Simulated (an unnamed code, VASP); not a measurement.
# Cross-check of SnTe between VASP and the unnamed code

Aim: how closely do two programs agree when they are given the same cell, functional and k mesh? The cell is taken from a series of runs on this material, whose earlier steps may have relaxed, scaled, displaced or heated it; both programs get it as it stands.

Program: the unnamed code. Level of theory: plane waves, with VASP 6.6.1 beside it; PBEsol. Results are calculated unless marked as measured.

### 1. The structure

It takes space group I-42m (No. 121, tetragonal). The conventional cell has a = 7.083 Å, b = 7.083 Å, c = 14.167 Å, α = 90.00°, β = 90.00°, γ = 90.00°. Nearest to Sn lie 4 Te at 3.00 to 3.17 Å. Nearest to Te lie 4 Sn at 3.07 Å. Nearest to Te lie 4 Sn at 3.00 to 3.17 Å. Farther neighbours and most contacts between anions are not listed.

### 2. The unnamed code: single point, PBEsol, pair 1

The unnamed code runs on its PAW soft_1 files.

A single point takes one fixed geometry, so differences don't come from the geometry; what else differs is listed under the comparison.

Input file input.yaml:

```yaml
crystal:
  lattice:
    - [0.0, 0.0, -7.0833920494]
    - [7.0833920494, 0.0, 0.0]
    - [3.5416960247, -7.0833920494, -3.5416960247]
  atoms:
    - { symbol: Sn, position: [0.7624953991, 0.2624953991, 0.5] }
    - { symbol: Sn, position: [0.2375046009, 0.7375046009, 0.5] }
    - { symbol: Sn, position: [0.5124953991, 0.4875046009, 0.0] }
    - { symbol: Sn, position: [-0.0124953991, 0.0124953991, 0.0] }
    - { symbol: Te, position: [0.375, 0.375, 0.75] }
    - { symbol: Te, position: [0.875, 0.875, 0.75] }
    - { symbol: Te, position: [0.1475880481, 0.6475880481, 0.2048239039] }
    - { symbol: Te, position: [0.6024119519, 0.1024119519, 0.2951760961] }
kpoints:
  mp_grid: { grid: [6, 6, 6] }
hamiltonian:
  xc: pbesol
  pseudopotentials: { kind: paw, paw: { folder: soft_1 }, xc_functional: pbe }
scf:
  occupations: { method: methfessel_paxton, width: 0.2 }
output:
  forces: true
  stress: true
  eigenvalues: true
```

The run is started by

```console
> dft run input.yaml --threads 4 --pin off --max-ram 10240MiB --backend cpu --events-out ev --progress --plain --runs-dir out
```

Numbers of over 12 decimals in the logs are rounded to 6 here.

The program printed:

```text
Engine: dft, x86_64-unknown-linux-gnu
Pseudopotentials: kind: paw
Pseudopotential: Sn, paw, valence charge 14, recommended cutoff 420 eV (normal), soft_1/Sn.paw
Pseudopotential: Te, paw, valence charge 16, recommended cutoff 420 eV (normal), soft_1/Te.paw
Functional definition: PBEsol
  exchange = pbesol_x
  correlation = pbesol_c
Crystal: 8 atoms, lattice volume = 355.405 Å³
Basis set: ecut = 420 eV, 7019 PW (Γ), exchange–correlation on 96×96×120 points (8 copies of the dense FFT grid, shifted against one another)
Bands: 72, of which v1, the nominal top of the filled ones, is band 60 counted from 1 (59 counted from 0)
Symmetry: 8 space group operations
Space group: I-42m (ITA 121), of the structure as read, at distance tolerance 7.1e-5 Å
k-points: 30 of 216 (time reversal used)
Non-local potential: Sn, projectors of the file, l = 0: 2, l = 1: 2, l = 2: 2, l = 3: 1
Non-local potential: Te, projectors of the file, l = 0: 2, l = 1: 2, l = 2: 2, l = 3: 1
PAW form: soft (Blöchl's): semilocal exchange-correlation on the pseudo side does not see the compensation charge
PAW frozen core: Sn, regenerated for the run's functional, and the local potential with it (the file was generated under x = pbe(κ = 0.804, μ = 0.219515), c = pbe(β = 0.066725))
PAW frozen core: Te, regenerated for the run's functional, and the local potential with it (the file was generated under x = pbe(κ = 0.804, μ = 0.219515), c = pbe(β = 0.066725))
PAW one-centre angular grid: Sn, 590 points (default); XC on 64 Gauss nodes
PAW one-centre angular grid: Te, 590 points (default); XC on 64 Gauss nodes
Initial density: superposition of atomic densities (chi_scale 0.1, normalization cell, long waves kept (reshape's long-wave potential 0.00 eV rms))
Initial wavefunctions: pseudopotential atomic-orbital guess
Functional: x = pbesol(κ = 0.804, μ = 0.123457), c = pbesol(β = 0.046)
SCF iter   1: F=—  HF=-51405.429051 eV  |F-HF|=—  |Δ(HF+E_count)|=         —  Δρ=1.20e-2  dr2=9.08e-1  ethr=3.10e-3  ⟨swp⟩=7.0  Hψ=8059  notcnv=0
preconditioner: auto → Kerker (q_TF=auto, 2.277 Å⁻¹)  [metal: Δε(μ)=0.047 eV  Ē_g=7.272 eV  σ=0.200 eV  W_gap=0.20  n_scr=68 (ndim 8)  ℏωp=12.5 eV  f_vac=0.135  D(μ)=0.58/eV (n_scr^D=0)]
SCF iter   2: F=—  HF=-51405.313922 eV  |F-HF|=—  |Δ(HF+E_count)|=   1.15e-1  S|Δr|=    0.00e0  Δρ=7.98e-3  dr2=4.39e-1  ethr=7.57e-4  ⟨swp⟩=1.4  Hψ=2543  notcnv=0  defer=20
SCF iter   3: F=—  HF=-51405.220252 eV  |F-HF|=—  |Δ(HF+E_count)|=   9.37e-2  S|Δr|=    0.00e0  Δρ=1.73e-3  dr2=2.43e-2  ethr=3.66e-4  ⟨swp⟩=2.0  Hψ=2438  notcnv=0  defer=20
SCF iter   4: F=—  HF=-51405.230620 eV  |F-HF|=—  |Δ(HF+E_count)|=   1.04e-2  S|Δr|=    0.00e0  Δρ=9.46e-4  dr2=6.98e-3  ethr=2.02e-5  ⟨swp⟩=2.0  Hψ=3249  notcnv=0  defer=20
SCF iter   5: F=—  HF=-51405.234325 eV  |F-HF|=—  |Δ(HF+E_count)|=   3.70e-3  S|Δr|=    0.00e0  Δρ=4.12e-4  dr2=1.74e-3  ethr=5.82e-6  ⟨swp⟩=2.0  Hψ=3252  notcnv=0  defer=20
SCF iter   6: F=—  HF=-51405.236832 eV  |F-HF|=—  |Δ(HF+E_count)|=   2.51e-3  S|Δr|=    0.00e0  Δρ=1.47e-4  dr2=1.40e-4  ethr=1.45e-6  ⟨swp⟩=2.0  Hψ=2670  notcnv=0  defer=20
SCF iter   7: F=—  HF=-51405.237186 eV  |F-HF|=—  |Δ(HF+E_count)|=   3.54e-4  S|Δr|=    0.00e0  Δρ=3.89e-5  dr2=1.87e-5  ethr=1.17e-7  ⟨swp⟩=2.1  Hψ=2675  notcnv=0  defer=20
SCF iter   8: F=—  HF=-51405.237228 eV  |F-HF|=—  |Δ(HF+E_count)|=   4.13e-5  S|Δr|=    0.00e0  Δρ=1.85e-5  dr2=6.08e-6  ethr=1.56e-8  ⟨swp⟩=2.0  Hψ=2769  notcnv=0  defer=104
SCF iter   9: F=—  HF=-51405.237230 eV  |F-HF|=—  |Δ(HF+E_count)|=   2.68e-6  S|Δr|=    0.00e0  Δρ=9.65e-6  dr2=1.33e-6  ethr=5.06e-9  ⟨swp⟩=2.0  Hψ=2669  notcnv=0  defer=104
SCF iter  10: F=—  HF=-51405.237231 eV  |F-HF|=—  |Δ(HF+E_count)|=   1.07e-6  S|Δr|=    0.00e0  Δρ=4.76e-6  dr2=2.01e-7  ethr=1.11e-9  ⟨swp⟩=3.0  Hψ=3632  notcnv=0  defer=104
SCF iter  11: F=-51405.237232 eV  HF=-51405.237232 eV  |F-HF|=4.33e-8  |Δ(HF+E_count)|=   4.58e-7  S|Δr|=    0.00e0  Δρ=1.86e-6  dr2=3.24e-8  ethr=8.33e-11  ⟨swp⟩=13.0  Hψ=10522  notcnv=0
SCF 1 converged in 11 iterations: F = -51405.237232 eV  dr2 = 3.24e-8
  greatest PAW one-centre occupation: 0.998 electrons in one spin orbital (limit 2), on the Te atom at site 4 (counted from 0), in its partial waves of l = 2
SCF converged after 11 iterations
Stability not checked: this state was not tested for a lower state beside it, because cold or Methfessel-Paxton smearing, or corrected tetrahedra, fill the levels in a way that the test cannot read (fill_not_monotonic; see scf.lower_state_search)
Free energy (F): -51405.237232 eV
Harris-Foulkes:  -51405.237232 eV  (|F-HF|=4.33e-8)
Internal energy: -51405.246326 eV  (E = F + TS)
E sigma→0 (E₀):  -51405.239505 eV
Entropy (-TS):   0.009094 eV (1.137 meV/atom)
Fermi energy:    5.389855 eV
--- Per-component energies (eV) ---
  E_band       = -1883.758640
  E_kinetic    = 1352.222945
  E_local      = -13876.824645  (includes V_loc(G=0)·N_el)
  E_nonlocal   = 861.931690
  E_hartree    = 6685.111545
  E_xc         = -980.616147
  E_vxc        = -722.412545  (∫ρ·V_xc dr)
  E_paw        = -35550.977158  (= ΣΔE_a)
  E_vpaw       = -2868.897939  (= ΣTr[D̂ρ^β])
  E_aug_tail   = 0.001496  (compensation charges beyond the density's cutoff)
  E_ewald      = -9898.734656
  E_core_change = 2.638603  (= ΣΔE_core)
  E_smearing   = 0.009094  (= −TS)
  E_closure    = 0.000000  (closes the sum)
  Σ components = -51405.237232   (vs F -51405.237232, Δ=0.00e0)
--- Forces (eV/Å), atoms counted from 1 ---
  atom   1  Sn     0.01707797    -0.03528591    -0.01707797
  atom   2  Sn    -0.01707797    -0.03528591     0.01707797
  atom   3  Sn    -0.01707797     0.03528591    -0.01707797
  atom   4  Sn     0.01707797     0.03528591     0.01707797
  atom   5  Te     0.00000000     0.00000000     0.00000000
  atom   6  Te     0.00000000     0.00000000     0.00000000
  atom   7  Te     0.00000000     0.12981017    -0.00000000
  atom   8  Te     0.00000000    -0.12981017     0.00000000
  max |Σ_I F_I| component: 2.78e-17 eV/Å
--- Stress (GPa, compression-positive) ---
       -0.403077       0.000000       0.000000
       -0.000000      -0.158665      -0.000000
        0.000000      -0.000000      -0.403077
  P = ⅓ Tr σ = -0.3216 GPa (-3.216 kbar)
--- Band table (eV; the first three rows and the last of 30) ---
  k-point 0: bands = [... 56 lower, 3.4623, 4.7094, 5.3247, 5.4134, 5.4134, 6.4289, 6.6448, 6.6448, ... 8 higher]
  k-point 1: bands = [... 56 lower, 3.6916, 4.7037, 5.2315, 5.2315, 5.3450, 6.2603, 6.2787, 6.3201, ... 8 higher]
  k-point 2: bands = [... 56 lower, 4.1469, 4.6603, 4.8569, 4.8569, 5.3447, 5.6799, 5.8926, 5.9967, ... 8 higher]
  k-point 29: bands = [... 56 lower, 3.7884, 3.7962, 4.3319, 4.3625, 6.8568, 6.9860, 7.0851, 7.2518, ... 8 higher]
```

Run time: 8.4 s. Hardware: 4 threads of Intel Xeon 6975P-C (Granite Rapids), shared host; peak memory 1.1 GiB.

The run ends at a pressure of -0.32 GPa, with forces up to 0.13 eV/Å.

### 3. VASP: single point, PBEsol, pair 1

The same cell, functional, mesh and smearing now go to VASP, with its own data sets.

Lines of VASP's logs that name or quote its potential files are left out.

Input file INCAR:

```
SYSTEM = SnTe
PREC = Accurate
ENCUT = 500
EDIFF = 1E-06
NELM = 120
ISMEAR = 1
SIGMA = 0.2
LREAL = .FALSE.
ALGO = Normal
GGA = PS
NBANDS = 49
LORBIT = 11
LWAVE = .FALSE.
LCHARG = .FALSE.
ISIF = 2
LASPH = .TRUE.
GGA_COMPAT = .FALSE.
KPAR = 2
```

Input file POSCAR:

```
SnTe
1.0
    0.0000000000      0.0000000000     -7.0833920494
    7.0833920494      0.0000000000      0.0000000000
    3.5416960247     -7.0833920494     -3.5416960247
Sn Te
4 4
Direct
    0.7624953991      0.2624953991      0.5000000000
    0.2375046009      0.7375046009      0.5000000000
    0.5124953991      0.4875046009      0.0000000000
    0.9875046009      0.0124953991      0.0000000000
    0.3750000000      0.3750000000      0.7500000000
    0.8750000000      0.8750000000      0.7500000000
    0.1475880481      0.6475880480      0.2048239039
    0.6024119520      0.1024119520      0.2951760961
```

Input file KPOINTS:

```
Automatic mesh
0
Gamma
6 6 6
0 0 0
```

Potentials, in the order of the species: Sn_d and Te (PBE family, release 64).

The run is started by

```console
> mpirun -np 2 vasp_std
```

The program printed:

```text
[banner, memory and clock lines left out]
running    2 mpi-ranks, on    1 nodes
 distrk:  each k-point on    1 cores,    2 groups
 distr:  one band on    1 cores,    1 groups

 POSCAR found type information on POSCAR SnTe
 POSCAR found :  2 types and       8 ions
|                                                                             |
|               ----> ADVICE to this user running VASP <----                  |
|                                                                             |
|     You enforced a specific xc type in the INCAR file but a different       |
|     [... a line on the potential file left out ...]
|     I HOPE YOU KNOW WHAT YOU ARE DOING!                                     |
|                                                                             |

 LDA part: xc-table for (Slater+PW92), standard interpolation
 POSCAR, INCAR and KPOINTS ok, starting setup
 FFT: planning ... GRIDC
 FFT: planning ... GRID_SOFT
 FFT: planning ... GRID
 WAVECAR not read
 entering main loop
       N       E                     dE             d eps       ncg     rms          rms(c)
DAV:   1     0.725717509182E+03    0.72572E+03   -0.34404E+04  2940   0.168E+03
DAV:   2     0.836257883360E+02   -0.64209E+03   -0.62340E+03  2972   0.435E+02
DAV:   3    -0.234890446250E+02   -0.10711E+03   -0.10194E+03  3569   0.175E+02
DAV:   4    -0.307674286752E+02   -0.72784E+01   -0.70987E+01  3381   0.445E+01
DAV:   5    -0.310866048625E+02   -0.31918E+00   -0.31844E+00  4427   0.947E+00    0.100E+01
DAV:   6    -0.305840279817E+02    0.50258E+00   -0.97712E-01  3534   0.421E+00    0.678E+00
DAV:   7    -0.305672988377E+02    0.16729E-01   -0.41644E-01  3830   0.187E+00    0.129E+00
DAV:   8    -0.305595271789E+02    0.77717E-02   -0.57501E-02  3543   0.119E+00    0.782E-01
DAV:   9    -0.305623781415E+02   -0.28510E-02   -0.10128E-02  3353   0.421E-01    0.286E-01
DAV:  10    -0.305617473726E+02    0.63077E-03   -0.14429E-03  3720   0.222E-01    0.860E-02
DAV:  11    -0.305621131223E+02   -0.36575E-03   -0.66248E-04  3913   0.777E-02    0.671E-02
DAV:  12    -0.305621913376E+02   -0.78215E-04   -0.13476E-04  3239   0.414E-02    0.366E-02
DAV:  13    -0.305621951198E+02   -0.37822E-05   -0.58519E-06  3072   0.122E-02    0.123E-02
DAV:  14    -0.305621986284E+02   -0.35086E-05   -0.46705E-06  2640   0.757E-03    0.136E-02
DAV:  15    -0.305621982589E+02    0.36953E-06   -0.11656E-06  2272   0.679E-03
   1 F= -.30562198E+02 E0= -.30565216E+02  d E =0.905218E-02
```

Parts of OUTCAR (step 3):

```text
ion  position               nearest neighbor table
   1  0.762  0.262  0.500-   8 3.00   5 3.07   6 3.07   7 3.17
   2  0.238  0.738  0.500-   8 3.00   5 3.07   6 3.07   7 3.17
   3  0.512  0.488  0.000-   7 3.00   5 3.07   6 3.07   8 3.17
   4  0.988  0.012  0.000-   7 3.00   5 3.07   6 3.07   8 3.17
   5  0.375  0.375  0.750-   1 3.07   2 3.07   3 3.07   4 3.07
   6  0.875  0.875  0.750-   1 3.07   2 3.07   3 3.07   4 3.07
   7  0.148  0.648  0.205-   3 3.00   4 3.00   1 3.17   2 3.17
   8  0.602  0.102  0.295-   1 3.00   2 3.00   3 3.17   4 3.17

  LATTYP: Found a body centered tetragonal cell.
 ALAT       =     7.0833920494
 C/A-ratio  =     2.0000000000

 Subroutine GETGRP returns: Found  8 space group operations
 (whereof  2 operations were pure point group operations)

The static configuration has the point symmetry C_1h.
 The point group associated with its full space group is D_2d.

 Found     30 irreducible k-points:

   k-points           NKPTS =     30   k-points in BZ     NKDIM =     30   number of bands    NBANDS=     49

   dimension x,y,z NGX =    54 NGY =   54 NGZ =   64
   dimension x,y,z NGXF=   108 NGYF=  108 NGZF=  128

   ENCUT  =  500.0 eV  36.75 Ry    6.06 a.u.  12.91 12.91 15.82*2*pi/ulx,y,z

   NELECT =      80.0000    total number of electrons

 k-points in reciprocal lattice and weights: Automatic mesh
   0.00000000  0.00000000  0.00000000       0.005
   0.16666667  0.00000000  0.00000000       0.037
   0.33333333  0.00000000  0.00000000       0.037
   0.50000000  0.00000000  0.00000000       0.019
   0.16666667  0.16666667  0.00000000       0.037
   0.33333333  0.16666667  0.00000000       0.074
   0.50000000  0.16666667  0.00000000       0.074
  -0.33333333  0.16666667  0.00000000       0.074
  -0.16666667  0.16666667  0.00000000       0.019
[...]
-0.16666667 -0.16666667  0.33333333       0.019
   0.00000000  0.00000000  0.50000000       0.005

 average (electrostatic) potential at core
       1-103.6086       2-103.6086       3-103.6086       4-103.6086       5 -90.7003
       6 -90.7003       7 -90.6390       8 -90.6390

 E-fermi :   3.4573

 k-point     1 :       0.0000    0.0000    0.0000
  band No.  band energies     occupation
    ...
     37       1.5292      2.00000
     38       2.7759      2.00002
     39       3.3899      1.53561
     40       3.4829      0.78538
     41       3.4829      0.78538
     42       4.4919     -0.00000
     43       4.7077     -0.00000
     44       4.7077     -0.00000
     45       4.7771     -0.00000
     46       4.9076     -0.00000
    ...

 k-point     2 :       0.1667    0.0000    0.0000
  band No.  band energies     occupation
    ...
     36       1.4298      2.00000
     37       1.7359      2.00000
     38       2.9498      2.00196
     39       3.2140      2.07089
     40       3.3108      1.94123
     41       3.6296     -0.00838
     42       4.4736     -0.00000
     43       4.6536     -0.00000
     44       4.7200     -0.00000
     45       4.8620     -0.00000
    ...

 k-point     3 :       0.3333    0.0000    0.0000
  band No.  band energies     occupation
    ...
     36       1.1931      2.00000
     37       2.1453      2.00000
     38       2.8722      2.00028
     39       2.9807      2.00385
     40       3.2436      2.06171
     41       4.2363     -0.00000
     42       4.2741     -0.00000
     43       4.5662     -0.00000
     44       5.1189     -0.00000
     45       5.2539     -0.00000
    ...

  Total       -0.8891650     -0.3650031     -0.8891650      0.0000000      0.0000000      0.0000000
  in kB       -4.0083820     -1.6454447     -4.0083820      0.0000000      0.0000000      0.0000000
  external PRESSURE =      -3.2207362 kB  Pullay stress =       0.0000000 kB

  energy-cutoff  :      500.00
  volume of cell :      355.41
      direct lattice vectors                 reciprocal lattice vectors
     0.000000000  0.000000000 -7.083392049     0.000000000  0.070587650 -0.141175300
     7.083392049  0.000000000  0.000000000     0.141175300  0.070587650  0.000000000
     3.541696025 -7.083392049 -3.541696025     0.000000000 -0.141175300  0.000000000

 POSITION                                       TOTAL-FORCE (eV/Angst)
 -----------------------------------------------------------------------------------
      3.63021     -3.54170     -7.17190         0.021783     -0.033904     -0.021783
      6.99488     -3.54170     -3.45319        -0.021783     -0.033904      0.021783
      3.45319      0.00000     -3.63021        -0.021783      0.033904     -0.021783
      0.08851      0.00000     -6.99488         0.021783      0.033904      0.021783
      5.31254     -5.31254     -5.31254         0.000000      0.000000     -0.000000
      8.85424     -5.31254     -8.85424        -0.000000      0.000000     -0.000000
      5.31254     -1.45085     -1.77085         0.000000      0.123954     -0.000000
      1.77085     -2.09085     -5.31254        -0.000000     -0.123954      0.000000
 -----------------------------------------------------------------------------------
    total drift:                               -0.000005      0.000003      0.000005

  FREE ENERGIE OF THE ION-ELECTRON SYSTEM (eV)
  ---------------------------------------------------
  free  energy   TOTEN  =       -30.5621982589 eV

  energy  without entropy=      -30.5712504404  energy(sigma->0) =      -30.56521565

 total charge
# of ion       s       p       d       tot
------------------------------------------
    1        1.387   0.731   9.964  12.082
    2        1.387   0.731   9.964  12.082
    3        1.387   0.731   9.964  12.082
    4        1.387   0.731   9.964  12.082
    5        1.394   1.952   0.019   3.366
    6        1.394   1.952   0.019   3.366
    7        1.394   1.955   0.019   3.367
    8        1.394   1.955   0.019   3.367
--------------------------------------------------
tot         11.124  10.740  39.933  61.796

[... 3 further parts left out ...]
```

The run ends at a pressure of -0.32 GPa, with forces up to 0.12 eV/Å.

### 4. Comparison

Known differences besides the potentials themselves: the data sets hold 120 valence electrons in the unnamed code (on its PAW soft_1 files) and 80 in VASP; the cutoff is 420 eV in the unnamed code and 500 eV in VASP; the unnamed code makes its cores anew for this functional, VASP keeps those of its PBE data sets. Total energies have different zeros and are not compared.

Compared:

| quantity | unnamed code | VASP | difference |
| --- | --- | --- | --- |
| pressure (GPa) | -0.32 | -0.32 | 0.00 |

Forces (eV/Å; atoms numbered as in POSCAR):

| atom | unnamed code x, y, z | VASP x, y, z |
| --- | --- | --- |
| Sn1 | 0.017, -0.035, -0.017 | 0.022, -0.034, -0.022 |
| Sn2 | -0.017, -0.035, 0.017 | -0.022, -0.034, 0.022 |
| Sn3 | -0.017, 0.035, -0.017 | -0.022, 0.034, -0.022 |
| Sn4 | 0.017, 0.035, 0.017 | 0.022, 0.034, 0.022 |
| Te5 | 0.000, 0.000, 0.000 | 0.000, 0.000, 0.000 |
| Te6 | 0.000, 0.000, 0.000 | 0.000, 0.000, 0.000 |
| Te7 | 0.000, 0.130, 0.000 | 0.000, 0.124, 0.000 |
| Te8 | 0.000, -0.130, 0.000 | 0.000, -0.124, 0.000 |

The forces differ by 3.2 meV/Å r.m.s., which is 8.1 % of the r.m.s. force of 0.040 eV/Å (both taken over all components).

### 5. The unnamed code: single point, PBEsol, pair 2

A single point takes one fixed geometry, so differences don't come from the geometry; what else differs is listed under the comparison.

The cell is taken from a series of runs on this material, whose earlier steps may have relaxed, scaled, displaced or heated it; both programs get it as it stands.

input.yaml, the sections that differ from step 2:

```yaml
crystal:
  lattice:
    - [0.0, 0.0, -7.0833920494]
    - [7.0833920494, 0.0, 0.0]
    - [3.5416960247, -7.0833920494, -3.5416960247]
  atoms:
    - { symbol: Sn, position: [0.7675716549, 0.2675716549, 0.5] }
    - { symbol: Sn, position: [0.2324283451, 0.7324283451, 0.5] }
    - { symbol: Sn, position: [0.5175716549, 0.4824283451, 0.0] }
    - { symbol: Sn, position: [-0.0175716549, 0.0175716549, 0.0] }
    - { symbol: Te, position: [0.375, 0.375, 0.75] }
    - { symbol: Te, position: [0.875, 0.875, 0.75] }
    - { symbol: Te, position: [0.1567644426, 0.6567644426, 0.1864711148] }
    - { symbol: Te, position: [0.5932355574, 0.0932355574, 0.3135288852] }
# kpoints, hamiltonian, scf, output: as in step 2
```

The run is started by

```console
> dft run input.yaml --threads 4 --pin off --max-ram 10240MiB --backend cpu --events-out ev --progress --plain --runs-dir out
```

The program printed:

```text
[...]
Crystal: 8 atoms, lattice volume = 355.405 Å³
Basis set: ecut = 420 eV, 7019 PW (Γ), exchange–correlation on 96×96×120 points (8 copies of the dense FFT grid, shifted against one another)
Bands: 72, of which v1, the nominal top of the filled ones, is band 60 counted from 1 (59 counted from 0)
Symmetry: 8 space group operations
[...]
k-points: 30 of 216 (time reversal used)
[...]
k-point 0: bands = [... 56 lower, 3.5065, 4.6739, 5.2221, 5.2956, 5.2956, 6.4244, 6.5798, 6.7965, ... 8 higher]
  k-point 1: bands = [... 56 lower, 3.7318, 4.6616, 5.1355, 5.1355, 5.2315, 6.2523, 6.2800, 6.3139, ... 8 higher]
  k-point 2: bands = [... 56 lower, 4.1496, 4.6049, 4.7822, 4.7822, 5.2372, 5.6881, 5.9304, 6.0629, ... 8 higher]
  k-point 29: bands = [... 56 lower, 3.7873, 3.8038, 4.3304, 4.3941, 6.6978, 6.8601, 6.9890, 7.2004, ... 8 higher]
[key lines of the parts left out:]
SCF converged after 11 iterations
Free energy (F): -51405.271059 eV
Fermi energy:    5.287478 eV
P = ⅓ Tr σ = -0.6285 GPa (-6.285 kbar)
```

Run time: 8.6 s. Hardware: 4 threads of Intel Xeon 6975P-C (Granite Rapids), shared host; peak memory 1.1 GiB.

The run ends at a pressure of -0.63 GPa, with forces up to 0.10 eV/Å.

(Continued in part 2 of 2.)

[Lines on the potential files, build, host, timing and source positions are cut from VASP's logs without a mark.]

[Logs are printed without paths, hosts, clocks, repeated set-up lines and the standing remarks that a program may print on its own settings, such as how far it seeks lower states.]

[Hosts, paths, dates, database ids (printed as entryN), source tags and the programs' standing remarks are cut or masked in the printed files.]

[VASP runs that did not converge can be left out without a line of their own.]
